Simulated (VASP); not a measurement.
# CsFe2As2 (I4/mmm) in VASP: relaxation of cell and atoms with PBEsol+D3(BJ)

Aim: the relaxation of cell and atoms of CsFe2As2 with PBEsol+D3(BJ).

Program: VASP 6.6.1. These are calculated values, not measurements. Logs are shortened: lines on timing, memory, paths and dates and some standing lists are left out, and cuts for length are marked.

## 1. The cell of the first run

It takes space group I4/mmm (No. 139, tetragonal). Conventional cell: a = 3.672 Å, b = 3.672 Å, c = 16.013 Å, α = 90.00°, β = 90.00°, γ = 90.00°. Cs (site symmetry 4/mmm) has 8 As at 3.60 Å and 4 Cs at 3.67 Å and 8 Fe at 4.40 Å within 4.7 Å. Fe (site symmetry -4m2) has 4 As at 2.38 Å and 4 Fe at 2.60 Å within 3.1 Å. Within 3.1 Å of As (site symmetry 4mm) lie 4 Fe at 2.38 Å.

## 2. Relaxation of cell and atoms, PBEsol+D3(BJ), collinear spin, ferromagnetic start

File INCAR:

```
PREC = Accurate ; ENCUT = 600
EDIFF = 1E-7 ; ISMEAR = 0
SIGMA = 0.1 ; LREAL = F
LASPH = T ; NELM = 150
ALGO = Normal ; ISIF = 3
LWAVE = F ; LCHARG = F
ISPIN = 2 ; MAGMOM = 0 4 4 0 0
LORBIT = 11 ; LMAXMIX = 4
GGA = PS ; IVDW = 12
IBRION = 2 ; NSW = 80
EDIFFG = -0.005 ; KPAR = 4
```

File KPOINTS:

```
Automatic mesh
0
Gamma
  10 10 10
```

File POSCAR:

```
CsFe2As2
1.0
   -1.8358357573      1.8358357573      8.0064421533
    1.8358357573     -1.8358357573      8.0064421533
    1.8358357573      1.8358357573     -8.0064421533
Cs Fe As
1 2 2
Direct
    0.0000000000      0.0000000000      0.0000000000
    0.7500000000      0.2500000000      0.5000000000
    0.2500000000      0.7500000000      0.5000000000
    0.6556321200      0.6556321200      0.0000000000
    0.3443678800      0.3443678800      0.0000000000
```

Potentials or basis: VASP PAW PBE potentials, release 64 (Cs_sv, Fe, As).

Launch:

```bash
cat potpaw_PBE.64/Cs_sv/POTCAR potpaw_PBE.64/Fe/POTCAR potpaw_PBE.64/As/POTCAR > POTCAR
mpirun -np 4 vasp_std > vasp.out
```

OUTCAR:

```text
PREC = Accurate
   ENCUT = 600
   EDIFF = 1E-7
   ISMEAR = 0
   LREAL = F
   LASPH = T
   NELM = 150
   ISIF = 3
   ISPIN = 2
   LORBIT = 11
   GGA = PS
   IVDW = 12
   IBRION = 2
   NSW = 80
   EDIFFG = -0.005
 IVDW          = 12

 ion  position               nearest neighbor table
   1  0.000  0.000  0.000-
   2  0.750  0.250  0.500-   4 2.38   5 2.38   5 2.38   4 2.38   3 2.60   3 2.60   3 2.60   3 2.60

   3  0.250  0.750  0.500-   4 2.38   5 2.38   5 2.38   4 2.38   2 2.60   2 2.60   2 2.60   2 2.60

   4  0.656  0.656  0.000-   2 2.38   3 2.38   3 2.38   2 2.38
   5  0.344  0.344  0.000-   2 2.38   3 2.38   3 2.38   2 2.38

  LATTYP: Found a body centered tetragonal cell.
 ALAT       =     3.6716715146
 C/A-ratio  =     4.3611974118

  Lattice vectors:

 A1 = (  -1.8358357573,   1.8358357573,   8.0064421533)
 A2 = (   1.8358357573,  -1.8358357573,   8.0064421533)
 A3 = (   1.8358357573,   1.8358357573,  -8.0064421533)

Analysis of symmetry for initial positions (statically):
=====================================================================
 Subroutine PRICEL returns:
 Original cell was already a primitive cell.

 Routine SETGRP: Setting up the symmetry group for a
 body centered tetragonal supercell.

 Subroutine GETGRP returns: Found 16 space group operations
 (whereof 16 operations were pure point group operations)
 out of a pool of 16 trial point group operations.

The static configuration has the point symmetry D_4h.

Analysis of symmetry for dynamics (positions and initial velocities):
=====================================================================
 Subroutine PRICEL returns:
 Original cell was already a primitive cell.

 Routine SETGRP: Setting up the symmetry group for a
 body centered tetragonal supercell.

 Subroutine GETGRP returns: Found 16 space group operations
 (whereof 16 operations were pure point group operations)
 out of a pool of 16 trial point group operations.

The dynamic configuration has the point symmetry D_4h.

Analysis of structural, dynamic, and magnetic symmetry:
=====================================================================
 Subroutine PRICEL returns:
 Original cell was already a primitive cell.

 Routine SETGRP: Setting up the symmetry group for a
 body centered tetragonal supercell.

 Subroutine GETGRP returns: Found 16 space group operations
 (whereof 16 operations were pure point group operations)
 out of a pool of 16 trial point group operations.

The overall configuration has the point symmetry D_4h.

 Subroutine INISYM returns: Found 16 space group operations
 (whereof 16 operations are pure point group operations),
 and found     1 'primitive' translations

----------------------------------------------------------------------------------------

                                     Primitive cell

  volume of cell :     107.9362

  direct lattice vectors                    reciprocal lattice vectors
    -1.835835757  1.835835757  8.006442153     0.000000000  0.272355519  0.062449711
     1.835835757 -1.835835757  8.006442153     0.272355519  0.000000000  0.062449711
     1.835835757  1.835835757 -8.006442153     0.272355519  0.272355519  0.000000000

  length of vectors
     8.416870072  8.416870072  8.416870072     0.279423505  0.279423505  0.385168868

  position of ions in fractional coordinates (direct lattice)
     0.000000000  0.000000000  0.000000000
     0.750000000  0.250000000  0.500000000
     0.250000000  0.750000000  0.500000000
     0.655632120  0.655632120  0.000000000
     0.344367880  0.344367880  0.000000000

  ion indices of the primitive-cell ions
   primitive index   ion index
                 1           1
                 2           2
                 3           3
                 4           4
                 5           5

----------------------------------------------------------------------------------------

 KPOINTS: Automatic mesh

Automatic generation of k-mesh.
 Grid dimensions read from file:
 generate k-points for:   10   10   10

 Generating k-lattice:

  Cartesian coordinates                     Fractional coordinates (reciprocal lattice)
     0.000000000  0.027235552  0.006244971     0.100000000 -0.000000000  0.000000000
     0.027235552  0.000000000  0.006244971    -0.000000000  0.100000000  0.000000000
     0.027235552  0.027235552  0.000000000     0.000000000  0.000000000  0.100000000

  Length of vectors
     0.027942350  0.027942350  0.038516887

  Shift w.r.t. Gamma in fractional coordinates (k-lattice)
     0.000000000  0.000000000  0.000000000

 Subroutine IBZKPT returns following result:
 ===========================================

 Found    102 irreducible k-points:

 Following reciprocal coordinates:
            Coordinates               Weight
  0.000000  0.000000  0.000000      1.000000
  0.100000 -0.000000  0.000000      8.000000
  0.200000 -0.000000  0.000000      8.000000
  0.300000  0.000000  0.000000      8.000000
  0.400000  0.000000 -0.000000      8.000000
  0.500000 -0.000000  0.000000      4.000000
[... 16 lines left out ...]
  0.300000  0.300000  0.000000      8.000000
  0.400000  0.300000  0.000000     16.000000
 [... further k-points ...]
   k-points           NKPTS =    102   k-points in BZ     NKDIM =    102   number of bands    NBANDS=     25
   number of dos      NEDOS =    301   number of ions     NIONS =      5
   total plane-waves  NPLWV = 343000
   dimension x,y,z NGX =    70 NGY =   70 NGZ =   70
   dimension x,y,z NGXF=   140 NGYF=  140 NGZF=  140
   ions per type =               1   2   2
   NGX,Y,Z   is equivalent  to a cutoff of  13.83, 13.83, 13.83 a.u.
   NGXF,Y,Z  is equivalent  to a cutoff of  27.65, 27.65, 27.65 a.u.
 SYSTEM =  unknown system
   PREC   = accura    normal or accurate (medium, high low for compatibility)
   ISTART =      0    job   : 0-new  1-cont  2-samecut
   ICHARG =      2    charge: 1-file 2-atom 10-const
   ISPIN  =      2    spin polarized calculation?
   LNONCOLLINEAR =      F non collinear calculations
   LSORBIT =      F    spin-orbit coupling
   LASPH  =      T    aspherical Exc in radial PAW
   ENCUT  =  600.0 eV  44.10 Ry    6.64 a.u.  16.81 16.81 16.81*2*pi/ulx,y,z
   NELM   =    150;   NELMIN=  2; NELMDL= -5     # of ELM steps
   EDIFF  = 0.1E-06   stopping-criterion for ELM
   LREAL  =      F    real-space projection
   EDIFFG = -.5E-02   stopping-criterion for IOM
   NSW    =     80    number of steps for IOM
   IBRION =      2    ionic relax: 0-MD 1-quasi-New 2-CG
   NFREE  =      1    steps in history (QN), initial steepest desc. (CG)
   ISIF   =      3    stress and relaxation
   ISYM   =      2    0-nonsym 1-usesym 2-fastsym
   POTIM  = 0.5000    time-step for ionic-motion
   TEBEG  =    0.0;   TEEND  =   0.0 temperature during run
   PSTRESS=    0.0 pullay stress
   NELECT =      35.0000    total number of electrons
   NUPDOWN=      -1.0000    fix difference up-down
   EMIN   =  10.00;   EMAX   =-10.00  energy-range for DOS
   EFERMI =   0.00;   METHOD = LEGACY
   ISMEAR =     0;   SIGMA  =   0.10  broadening in eV -4-tet -1-fermi 0-gaus
   EFERMI_NEDOS =   21; number of points for ismear=-14 and -15
   IALGO  =     38    algorithm
   IMIX   =      4    mixing-type and parameters
     AMIX     =   0.40;   BMIX     =  1.00
     AMIX_MAG =   1.60;   BMIX_MAG =  1.00
  volume/ion in A,a.u.               =      21.59       145.68
  Fermi-wavevector in a.u.,A,eV,Ry     =   1.124713  2.125400 17.211093  1.264980
  Thomas-Fermi vector in A             =   2.261386
   LORBIT       =     11    0 simple, 1 ext, 2 COOP (PROOUT), +10 PAW based schemes
   GGA     = PS    functional components
   LHFCALC =     F    Hartree Fock is set to
   AEXX    =    0.0000 exact exchange contribution
   IVDW    =    12    specifies the selected vdW correction
   LEPSILON=     F    determine dielectric tensor
   LRPA    =     F    only Hartree local field effects (RPA)
 conjugate gradient relaxation of ions
 spin polarized calculation
 Gauss-broadening in eV      SIGMA  =   0.10
  energy-cutoff  :      600.00
  volume of cell :      107.94
 maximum number of plane-waves:      3648
 NGX is ok and might be reduce to    70
   NGX = 33   NGY = 33   NGZ = 33

--------------------------------------- Ionic step        1  -------------------------------------------

 number of electron      34.9999996 magnetization       1.9350296

 Free energy of the ion-electron system (eV)
  ---------------------------------------------------
  ext. energy  EPLUGINS =         0.00000000
  ---------------------------------------------------
  free energy    TOTEN  =       -30.43684836 eV

  energy without entropy =      -30.41447766  energy(sigma->0) =      -30.42566301

------------------------ aborting loop because EDIFF is reached ----------------------------------------

 Edisp (eV)   -1.65313

 E8    (eV) :    -1.1618
[... 114 lines left out ...]
  FREE ENERGIE OF THE ION-ELECTRON SYSTEM (eV)
  ---------------------------------------------------
  free  energy   TOTEN  =       -32.2857335592 eV

  energy  without entropy=      -32.2656054451  energy(sigma->0) =      -32.27566950

[... ionic steps 4 to 8 ...]

--------------------------------------- Ionic step        9  -------------------------------------------

 number of electron      34.9999999 magnetization       1.5947837

------------------------ aborting loop because EDIFF is reached ----------------------------------------
[... 81 lines left out ...]
--------------------------------------- Ionic step       11  -------------------------------------------

 number of electron      34.9999999 magnetization       1.5970222

 Free energy of the ion-electron system (eV)
  ---------------------------------------------------
  ext. energy  EPLUGINS =         0.00000000
  ---------------------------------------------------
  free energy    TOTEN  =       -30.52936797 eV

  energy without entropy =      -30.50862189  energy(sigma->0) =      -30.51899493

 E-fermi :   4.7295     XC(G=0): -10.6592

 val. band max:        4.7287518640   @ k =   0.5000   0.3000   0.0000
 cond. band min:       4.7295963600   @ k =   0.5000   0.2000   0.1000
 fundamental gap:      0.0008444960
 Fermi energy:         4.7295199209

 spin component 1

 k-point     1 :       0.0000    0.0000    0.0000
  band No.  band energies     occupation
      1     -17.6888      1.00000
      2      -7.6274      1.00000
      3      -6.8600      1.00000
      4      -3.9425      1.00000
      5      -3.5770      1.00000
      6      -3.5770      1.00000
[... 661 lines left out ...]
     24       9.4750      0.00000
     25      10.1624      0.00000

 [... further k-points ...]

 spin component 2

 k-point     1 :       0.0000    0.0000    0.0000
  band No.  band energies     occupation
      1     -17.6996      1.00000
      2      -7.6587      1.00000
      3      -6.9143      1.00000
      4      -3.9320      1.00000
      5      -3.5885      1.00000
      6      -3.5885      1.00000
[... 661 lines left out ...]
     24       9.6012      0.00000
     25      10.2183      0.00000

 [... further k-points ...]

------------------------ aborting loop because EDIFF is reached ----------------------------------------

 Edisp (eV)   -1.78999

 E8    (eV) :    -1.2580
[... 28 lines left out ...]
  FREE ENERGIE OF THE ION-ELECTRON SYSTEM (eV)
  ---------------------------------------------------
  free  energy   TOTEN  =       -32.3193540943 eV

  energy  without entropy=      -32.2986080133  energy(sigma->0) =      -32.30898105

 reached required accuracy - stopping structural energy minimisation

 total charge

# of ion       s       p       d       tot
------------------------------------------
    1        1.847   4.662   0.092   6.602
    2        0.455   0.559   6.455   7.468
    3        0.455   0.559   6.455   7.468
    4        1.233   1.585   0.075   2.893
    5        1.233   1.585   0.075   2.893
--------------------------------------------------
tot          5.225   8.949  13.152  27.325

 magnetization (x)

# of ion       s       p       d       tot
------------------------------------------
    1       -0.002  -0.006  -0.004  -0.012
    2        0.004   0.002   0.919   0.924
    3        0.004   0.002   0.919   0.924
    4       -0.001  -0.075   0.002  -0.075
    5       -0.001  -0.075   0.002  -0.075
--------------------------------------------------
tot          0.003  -0.152   1.837   1.688
```

It took 65 min on 4 MPI ranks of Intel Xeon 6975P-C (Granite Rapids), shared host; peak memory 1.5 GiB.

What came out:

```yaml
Free_energy: -32.3194 eV
Relaxed_volume: 19.87 Å³/atom
Relaxed_cell: a = 7.894 Å, b = 7.894 Å, c = 7.894 Å, α = 153.27°, β = 153.27°, γ = 38.17°
Space_group_after_relaxing_to_0.05_Å: I4/mmm (No. 139)
Energy_gained_by_relaxing: 45.9 meV/atom
Ionic_steps: 11
Pressure_after_relaxing: 0.0 GPa
Net_moment: 1.60 μB per cell
Site_moments: Cs -0.01; Fe +0.92; As -0.07 μB
Valence_electrons_inside_the_program's_atomic_spheres: Cs 6.60; Fe 7.47; As 2.89
Dispersion_energy_per_atom: -0.358 eV
```

Step by step:
```
step  energy change (eV)  largest force (eV/Å)  pressure (GPa)  volume (Å³)
   1              0.0000                0.9495           -6.52       107.94
   2             -0.0449                1.3325            7.75        94.78
   3             -0.1958                0.1449            0.06       100.54
   4             -0.2122                0.1100           -0.01       100.32
   5             -0.2285                0.0361           -0.12        99.82
   6             -0.2292                0.0183           -0.13        99.70
   7             -0.2292                0.0404            0.14        99.38
   8             -0.2293                0.0345            0.05        99.47
   9             -0.2294                0.0061            0.01        99.38
  10             -0.2294                0.0066            0.01        99.35
  11             -0.2294                0.0004            0.01        99.37
```

Final structure:
```cif
data_structure
_symmetry_space_group_name_H-M 'P 1'
_symmetry_Int_Tables_number 1
_cell_length_a 7.8938
_cell_length_b 7.8938
_cell_length_c 7.8938
_cell_angle_alpha 153.268
_cell_angle_beta 153.268
_cell_angle_gamma 38.165
_cell_volume 99.37
loop_
_atom_site_label
_atom_site_type_symbol
_atom_site_fract_x
_atom_site_fract_y
_atom_site_fract_z
_atom_site_occupancy
Cs1 Cs 0.00000 0.00000 0.00000 1
Fe1 Fe 0.75000 0.25000 0.50000 1
Fe2 Fe 0.25000 0.75000 0.50000 1
As1 As 0.65564 0.65564 0.00000 1
As2 As 0.34436 0.34436 0.00000 1
```

Caveat: the PAW data sets were made with another functional, which shifts forces and pressure a little; spin-orbit coupling is left out, which moves the levels of the heavy elements; the moment fell far below its start of 4 μB, so a state of higher moment may lie lower in energy; only a ferromagnetic start was run, and an antiferromagnetic order may lie lower in energy; pairwise dispersion overbinds metals, which lowers pressure and volume.
